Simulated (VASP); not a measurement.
Write the native input for VASP 6.6.1 that does the following.

| Item | Value |
| --- | --- |
| Task | single point |
| Functional | r2SCAN |
| Potentials or basis | VASP PAW PBE potentials, release 64 (Ta_pv, Sn_d, O) |
| Cutoff | 900 eV |
| k mesh | 9 × 9 × 9 |
| Occupations | gaussian, width 0.05 eV |
| Spin | no spin polarisation |
| Further INCAR settings | ADDGRID = False; ALGO = Normal; EDIFF = 1e-08 |

The structure of TaSnO3 lies in POSCAR:

```
TaSnO3
1.0
    3.8800000000      0.0000000000      0.0000000000
    0.0000000000      3.8800000000      0.0000000000
    0.0000000000      0.0000000000      3.8800000000
Ta Sn O
1 1 3
Direct
    0.5000000000      0.5000000000      0.5000000000
    0.0000000000      0.0000000000      0.0000000000
    0.5000000000      0.5000000000      0.0000000000
    0.5000000000      0.0000000000      0.5000000000
    0.0000000000      0.5000000000      0.5000000000
```

These files were run (other wordings do the same):

INCAR

```
SYSTEM = TaSnO3
  PREC = Accurate
  ENCUT = 900
  EDIFF = 1E-8
  ISMEAR = 0
  SIGMA = 0.05
  LREAL = .FALSE.
  LASPH = .TRUE.
  NELM = 100
  ALGO = Normal
  ISIF = 2
  LWAVE = .FALSE.
  LCHARG = .FALSE.
  METAGGA = R2SCAN
  LMIXTAU = .TRUE.
  ADDGRID = .FALSE.
```

KPOINTS

```
regular mesh
0
G
  9 9 9
  0 0 0
```

Potentials or basis: VASP PAW PBE potentials, release 64 (Ta_pv, Sn_d, O).

Run with:

```console
$ cat potpaw_PBE.64/Ta_pv/POTCAR potpaw_PBE.64/Sn_d/POTCAR potpaw_PBE.64/O/POTCAR > POTCAR
$ mpirun -np 1 vasp_std > vasp.out
```

It gave:

```json
{
  "Pressure": "33.8 GPa",
  "Band gap on the k mesh": "none (metal or under the smearing width)"
}
```

Caveat: the pressure on the cell as given is tens of GPa; the PAW data sets were made with another functional, which shifts forces and pressure a little; an odd number of electrons without spin polarisation forces a metal; a magnetic or distorted state may lie lower.

It took 6.9 min on 1 thread of Intel(R) Xeon(R) Platinum 8375C CPU @ 2.90GHz (Ice Lake), on a shared host, peak memory 0.35 GiB.
